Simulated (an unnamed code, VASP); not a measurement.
# AlAs in two plane-wave programs

Aim: how closely do two programs agree when they are given the same cell, functional and k mesh? Of the first pair: The structure shown comes from an earlier run, which isn't shown and may have moved the atoms alone.

Program: the unnamed code. Level of theory: plane waves, with VASP 6.6.1 beside it; LDA. Results are calculated unless marked as measured.

### Step 1. Starting point

The structure is cubic, space group F-43m (No. 216). Conventional cell: a = 5.624 Å, b = 5.624 Å, c = 5.624 Å, α = 90.00°, β = 90.00°, γ = 90.00°. Al has 4 As at 2.44 Å nearest. Nearest to As lie 4 Al at 2.44 Å. Farther neighbours are not listed.

### Step 2. The unnamed code: elastic constants, LDA

Unnamed-code runs on norm-conserving files, of PseudoDojo where its log says so.

Elastic constants are differences of stresses under small strains, so they test the stress and the mesh.

File input.yaml:

```yaml
crystal:
  lattice:
    - [0.0, 2.8120940374, 2.8120940374]
    - [2.8120940374, 0.0, 2.8120940374]
    - [2.8120940374, 2.8120940374, 0.0]
  atoms:
    - { symbol: Al, position: [0.0, 0.0, 0.0] }
    - { symbol: As, position: [0.25, 0.25, 0.25] }
kpoints:
  mp_grid: { grid: [8, 8, 8] }
hamiltonian:
  xc: lda
  pseudopotentials: { kind: nc, accuracy: standard }
scf:
  occupations: { method: fixed }
output:
  forces: true
  stress: true
  eigenvalues: true
basis:
  ecutwfc: 925.187
elastic:
  mode: relaxed_ion
```

Started as:

```bash
$ dft run input.yaml --threads 8 --pin off --max-ram 16384MiB --backend cpu --events-out ev --progress --plain --runs-dir out
```

Output:

```text
Warning: basis.ecutwfc = 925.187 eV is below the records' recommended 1088.45545 eV, and the density's cutoff is lower with it unless basis.ecutrho_ratio is high enough to keep the records' density cutoff: compare with a run at a higher cutoff
Engine: dft, aarch64-unknown-linux-gnu
Pseudopotentials: kind: nc
Pseudopotential: Al, nc, valence charge 3, recommended cutoff 598.650497 eV (normal), Al.nc.paw (PseudoDojo's, or run here from an input of PseudoDojo's; its table is named by hamiltonian.pseudopotentials.accuracy)
Pseudopotential: As, nc, valence charge 15, recommended cutoff 1088.45545 eV (normal), As.nc.paw (PseudoDojo's, or run here from an input of PseudoDojo's; its table is named by hamiltonian.pseudopotentials.accuracy)
Functional definition: SPW92
  exchange = slater_x
  correlation = pw_c
Crystal: 2 atoms, lattice volume = 44.475 Å³
Basis set: ecut = 925.187 eV, 2741 PW (Γ)
Bands: 13, of which v1, the nominal top of the filled ones, is band 9 counted from 1 (8 counted from 0)
Symmetry: 24 space group operations
Space group: F-43m (ITA 216), of the structure as read, at distance tolerance 3.5e-5 Å
k-points: 29 of 512 (time reversal used)
Non-local potential: Al, projectors of the file, l = 0: 2, l = 1: 2, l = 2: 2
Non-local potential: As, projectors of the file, l = 0: 2, l = 1: 2, l = 2: 2
Initial density: superposition of atomic densities (chi_scale 0.1, normalization cell, long waves kept (reshape's long-wave potential 0.00 eV rms))
Initial wavefunctions: pseudopotential atomic-orbital guess
Functional: x = slater, c = lda
SCF iter   1: F=—  HF=-2948.964476 eV  |F-HF|=—  |Δ(HF+E_count)|=         —  Δρ=3.92e-2  dr2=6.92e-1  ethr=3.10e-3  ⟨swp⟩=5.0  Hψ=1986  notcnv=0  defer=52
preconditioner: auto → none  [insulator: Δε(μ)=1.819 eV  Ē_g=10.205 eV  n_scr=14 (ndim 8)  ℏωp=15.7 eV  f_vac=0.000  ε∞_Penn≈3.4]
SCF iter   2: F=—  HF=-2948.774643 eV  |F-HF|=—  |Δ(HF+E_count)|=   1.90e-1  Δρ=1.65e-2  dr2=8.97e-2  ethr=3.10e-3  ⟨swp⟩=2.0  Hψ=675  notcnv=0  defer=50
SCF iter   3: F=—  HF=-2948.754289 eV  |F-HF|=—  |Δ(HF+E_count)|=   2.04e-2  Δρ=3.99e-3  dr2=5.93e-3  ethr=4.98e-4  ⟨swp⟩=3.0  Hψ=704  notcnv=0  defer=52
SCF iter   4: F=—  HF=-2948.752748 eV  |F-HF|=—  |Δ(HF+E_count)|=   1.54e-3  Δρ=1.02e-3  dr2=1.35e-4  ethr=3.30e-5  ⟨swp⟩=2.1  Hψ=541  notcnv=0  defer=55
SCF iter   5: F=—  HF=-2948.752724 eV  |F-HF|=—  |Δ(HF+E_count)|=   2.38e-5  Δρ=4.75e-5  dr2=4.59e-7  ethr=7.47e-7  ⟨swp⟩=2.8  Hψ=663  notcnv=0  defer=52
SCF iter   6: F=—  HF=-2948.752725 eV  |F-HF|=—  |Δ(HF+E_count)|=   4.19e-7  Δρ=8.30e-6  dr2=8.72e-9  ethr=2.55e-9  ⟨swp⟩=2.7  Hψ=663  notcnv=0  defer=52
SCF iter   7: F=—  HF=-2948.752725 eV  |F-HF|=—  |Δ(HF+E_count)|=   1.25e-9  Δρ=5.66e-7  dr2=6.05e-11  ethr=4.84e-11  ⟨swp⟩=2.0  Hψ=452  notcnv=0  defer=52
SCF iter   8: F=—  HF=-2948.752725 eV  |F-HF|=—  |Δ(HF+E_count)|=  2.41e-11  Δρ=6.00e-8  dr2=4.04e-13  ethr=3.36e-13 (applied; sched 1.00e-12)  ⟨swp⟩=2.0  Hψ=637  notcnv=0  defer=52
SCF iter   9: F=-2948.752725 eV  HF=-2948.752725 eV  |F-HF|=4.55e-13  |Δ(HF+E_count)|=    0.00e0  Δρ=5.12e-9  dr2=2.99e-15  ethr=1.00e-12  ⟨swp⟩=8.5  Hψ=2324  notcnv=0
SCF 1 converged in 9 iterations: F = -2948.752725 eV  dr2 = 2.99e-15
Crystal: 2 atoms, lattice volume = 44.297 Å³
Symmetry: 8 space group operations
k-points: 59 of 512 (time reversal used)
Initial density: handed on by an earlier stage of this run
Initial wavefunctions: those handed on with the density
iter 1 solved again at ethr=2.07e-7 eV; its pass at ethr=3.10e-3 eV (dr2=3.73e-5 eV) is discarded
SCF iter   1: F=—  HF=-2948.751985 eV  |F-HF|=—  |Δ(HF+E_count)|=         —  Δρ=2.77e-4  dr2=3.86e-5  ethr=2.07e-7  ⟨swp⟩=2.8  Hψ=5070  notcnv=0  defer=101
preconditioner: auto → none  [insulator: Δε(μ)=1.295 eV  Ē_g=9.999 eV  n_scr=14 (ndim 8)  ℏωp=15.8 eV  f_vac=0.002  ε∞_Penn≈3.5]
SCF iter   2: F=—  HF=-2948.751982 eV  |F-HF|=—  |Δ(HF+E_count)|=   2.88e-6  Δρ=1.17e-4  dr2=5.67e-6  ethr=2.07e-7  ⟨swp⟩=1.1  Hψ=793  notcnv=0  defer=68
SCF iter   3: F=—  HF=-2948.751975 eV  |F-HF|=—  |Δ(HF+E_count)|=   7.26e-6  Δρ=2.16e-5  dr2=2.31e-7  ethr=3.15e-8  ⟨swp⟩=2.6  Hψ=1006  notcnv=0  defer=11
SCF iter   4: F=—  HF=-2948.751974 eV  |F-HF|=—  |Δ(HF+E_count)|=   1.31e-6  Δρ=7.38e-6  dr2=1.04e-8  ethr=1.28e-9  ⟨swp⟩=2.0  Hψ=985  notcnv=0  defer=3
SCF iter   5: F=—  HF=-2948.751974 eV  |F-HF|=—  |Δ(HF+E_count)|=   1.28e-9  Δρ=7.04e-7  dr2=1.48e-10  ethr=5.77e-11  ⟨swp⟩=2.2  Hψ=1193  notcnv=0  defer=3
SCF iter   6: F=—  HF=-2948.751974 eV  |F-HF|=—  |Δ(HF+E_count)|=  2.86e-11  Δρ=1.19e-7  dr2=3.06e-12  ethr=8.21e-13 (applied; sched 1.00e-12)  ⟨swp⟩=3.0  Hψ=1315  notcnv=0  defer=3
SCF iter   7: F=-2948.751974 eV  HF=-2948.751974 eV  |F-HF|=1.36e-12  |Δ(HF+E_count)|=    0.00e0  Δρ=1.10e-8  dr2=3.95e-14  ethr=1.00e-12  ⟨swp⟩=3.9  Hψ=3252  notcnv=0
SCF 2 converged in 7 iterations: F = -2948.751974 eV  dr2 = 3.95e-14
Crystal: 2 atoms, lattice volume = 44.653 Å³
[...]
SCF iter   3: F=—  HF=-2948.752158 eV  |F-HF|=—  |Δ(HF+E_count)|=   3.29e-8  Δρ=4.96e-6  dr2=4.90e-9  ethr=1.08e-9  ⟨swp⟩=2.3  Hψ=2036  notcnv=0  defer=185
SCF iter   4: F=—  HF=-2948.752158 eV  |F-HF|=—  |Δ(HF+E_count)|=  8.39e-10  Δρ=1.01e-6  dr2=2.19e-10  ethr=2.72e-11  ⟨swp⟩=2.0  Hψ=2036  notcnv=0  defer=185
SCF iter   5: F=—  HF=-2948.752158 eV  |F-HF|=—  |Δ(HF+E_count)|=  3.18e-11  Δρ=1.41e-7  dr2=2.22e-12  ethr=1.22e-12  ⟨swp⟩=2.1  Hψ=2009  notcnv=0  defer=185
SCF iter   6: F=-2948.752158 eV  HF=-2948.752158 eV  |F-HF|=1.82e-12  |Δ(HF+E_count)|=  9.09e-13  Δρ=1.63e-8  dr2=5.72e-14  ethr=1.00e-12  ⟨swp⟩=5.6  Hψ=4614  notcnv=0
SCF 14 converged in 6 iterations: F = -2948.752158 eV  dr2 = 5.72e-14
relax step   2: F+E_penalty+E_count = -2948.75215839 eV  Δ(F+E_penalty+E_count) = -1.379e-5 eV  max|allowed force component| = 6.519e-9 eV/Å  Δτ_max = 0.0009 Å  (6 SCF iters, accepted)
[...]
relax step   1: F+E_penalty+E_count = -2948.75176808 eV  Δ(F+E_penalty+E_count) = +0.000e0 eV  max|allowed force component| = 3.220e-2 eV/Å  Δτ_max = 0.0000 Å  (9 SCF iters, accepted)
[...]
relax step   2: F+E_penalty+E_count = -2948.75182322 eV  Δ(F+E_penalty+E_count) = -5.515e-5 eV  max|allowed force component| = 1.446e-6 eV/Å  Δτ_max = 0.0017 Å  (7 SCF iters, accepted)
iter 1 solved again at ethr=1.00e-12 eV; its pass at ethr=3.10e-3 eV (dr2=2.12e-14 eV) is discarded
SCF iter   1: F=—  HF=-2948.751823 eV  |F-HF|=—  |Δ(HF+E_count)|=         —  Δρ=3.54e-9  dr2=7.69e-15  ethr=1.00e-12  ⟨swp⟩=2.1  Hψ=6889  notcnv=0  defer=6
SCF iter   2: F=-2948.751823 eV  HF=-2948.751823 eV  |F-HF|=9.09e-13  |Δ(HF+E_count)|=  9.09e-13  Δρ=6.47e-10  dr2=1.25e-16  ethr=1.00e-12  ⟨swp⟩=5.4  Hψ=4552  notcnv=0
SCF 18 converged in 2 iterations: F = -2948.751823 eV  dr2 = 1.25e-16
SCF converged after 9 iterations
Free energy (F): -2948.752725 eV
Harris-Foulkes:  -2948.752725 eV  (|F-HF|=4.55e-13)
Internal energy: -2948.752725 eV  (E = F + TS)
E sigma→0 (E₀):  -2948.752725 eV
Fermi energy:    6.464449 eV
--- Per-component energies (eV) ---
  E_band       = -267.642379
  E_kinetic    = 2090.298945
  E_local      = -2550.895538  (includes V_loc(G=0)·N_el)
  E_nonlocal   = -1369.110250
  E_hartree    = 1013.391425
  E_xc         = -666.620899
  E_vxc        = -464.718384  (∫ρ·V_xc dr)
  E_ewald      = -1465.816408
  E_smearing   = -0.000000  (= −TS)
  E_closure    = 0.000000  (closes the sum)
  Σ components = -2948.752725   (vs F -2948.752725, Δ=0.00e0)
--- Forces (eV/Å), atoms counted from 1 ---
  atom   1  Al     0.00000000     0.00000000    -0.00000000
  atom   2  As    -0.00000000     0.00000000     0.00000000
  max |Σ_I F_I| component: 7.40e-17 eV/Å
--- Stress (GPa, compression-positive) ---
       -0.011880      -0.000000      -0.000000
        0.000000      -0.011880       0.000000
        0.000000       0.000000      -0.011880
  P = ⅓ Tr σ = -0.0119 GPa (-0.119 kbar)
--- Band table (eV; the first three rows and the last of 29) ---
  k-point 0: bands = [... 5 lower, -5.5622, 6.4644, 6.4644, 6.4644, 8.4544, 10.7677, 10.7677, 10.7677]
  k-point 1: bands = [... 5 lower, -5.4067, 5.0019, 6.3006, 6.3006, 9.2222, 11.0522, 11.0522, 11.1575]
  k-point 2: bands = [... 5 lower, -4.9748, 3.0119, 5.9782, 5.9782, 9.0362, 11.3912, 11.3912, 12.9004]
  k-point 28: bands = [... 5 lower, -3.5234, 1.3177, 3.1984, 3.5659, 10.7391, 12.1375, 12.1617, 12.4892]
--- Elastic constants: 2 strain directions × 4 members + reference (group order 24) ---
  dense FFT box of the reference and of every strained cell: 40×40×40
  strains applied: 11, 23; error gains: componentwise 1.00 (the most a stress slope's error grows in a printed constant), spectral 1.73 (1 for all six strains in a standard setting)
  C = ∂σ_k/∂η_j (tension-positive GPa; Voigt order 11 22 33 23 13 12):
       114.344     56.837     56.837     -0.000      0.000      0.000
        56.837    114.344     56.837     -0.000     -0.000      0.000
        56.837     56.837    114.344     -0.000      0.000     -0.000
         0.000     -0.000     -0.000     54.860     -0.000     -0.000
        -0.000     -0.000     -0.000      0.000     54.860     -0.000
        -0.000      0.000     -0.000      0.000     -0.000     54.860
  reference stress σ⁰ (GPa):      0.012      0.012      0.012     -0.000      0.000      0.000
  C* (energy form; C + prestress term) asymmetry max|C*_kj − C*_jk| = 1.421e-14 GPa — a small one proves nothing (zero by symmetry where the batch's group is 432, −43m or m−3m); a large one is finite-difference/SCF noise where every solve meets its electron count
  moduli (Voigt/Reuss/Hill, GPa): K = 76.01/76.01/76.01   G = 44.42/40.24/42.33   E = 107.11   ν = 0.265
  mechanically stable: yes (min eigenvalue of sym C = 54.86 GPa)
  strain η (Voigt 11):  stress-route row diagonal C_11 = 114.34 GPa, energy-path curvature d²(F+E_count+ΔE)/dδ²/Ω₀ = 114.58 GPa
    cells at ±δ against ±2δ: C11 114.21 and 113.83 GPa, apart by 0.34 % of the column's largest entry
         δ    σ_11 (GPa)             F (eV)   n_scf  n_hpsi   n_pw
    -4.000e-3      -0.4369       -2948.7519737       7   14187   2850   relax 0 steps, max|allowed force component| 1.11e-16 eV/Å
    -2.000e-3      -0.2091       -2948.7519962       5   13299   2862   relax 0 steps, max|allowed force component| 1.11e-16 eV/Å
     2.000e-3       0.2478       -2948.7515499       5   13662   2874   relax 0 steps, max|allowed force component| 1.11e-16 eV/Å
     4.000e-3       0.4737       -2948.7512501       6   12449   2874   relax 0 steps, max|allowed force component| 1.11e-16 eV/Å
  strain η (Voigt 23):  stress-route row diagonal C_44 = 54.86 GPa, energy-path curvature d²(F+E_count+ΔE)/dδ²/Ω₀ = 54.64 GPa
    cells at ±δ against ±2δ: C44 54.91 and 55.06 GPa, apart by 0.27 % of the column's largest entry
         δ    σ_23 (GPa)             F (eV)   n_scf  n_hpsi   n_pw
    -4.000e-3      -0.2202       -2948.7518232       2   12328   2874   relax 3 steps, max|allowed force component| 2.07e-7 eV/Å
    -2.000e-3      -0.1098       -2948.7521584       2   12345   2874   relax 2 steps, max|allowed force component| 4.15e-7 eV/Å
     2.000e-3       0.1098       -2948.7521584       2   12332   2874   relax 2 steps, max|allowed force component| 6.52e-9 eV/Å
     4.000e-3       0.2202       -2948.7518232       2   12355   2874   relax 2 steps, max|allowed force component| 1.45e-6 eV/Å
```

Wall time 25 s (8 threads of Arm Neoverse V2, shared host); peak memory 0.55 GiB.

The column dr2 measures how far the density is from self-consistency, as an energy; F and HF (Harris–Foulkes) agree once it is small.

(Continued in part 2 of 3.)

[Lines on the potential files, build, host, timing and source positions are cut from VASP's logs without a mark.]

[Logs are printed without paths, hosts, clocks, repeated set-up lines and the standing remarks that a program may print on its own settings, such as how far it seeks lower states.]

[Hosts, paths, dates, database ids (printed as entryN), source tags and the programs' standing remarks are cut or masked in the printed files.]

[VASP runs that did not converge can be left out without a line of their own.]
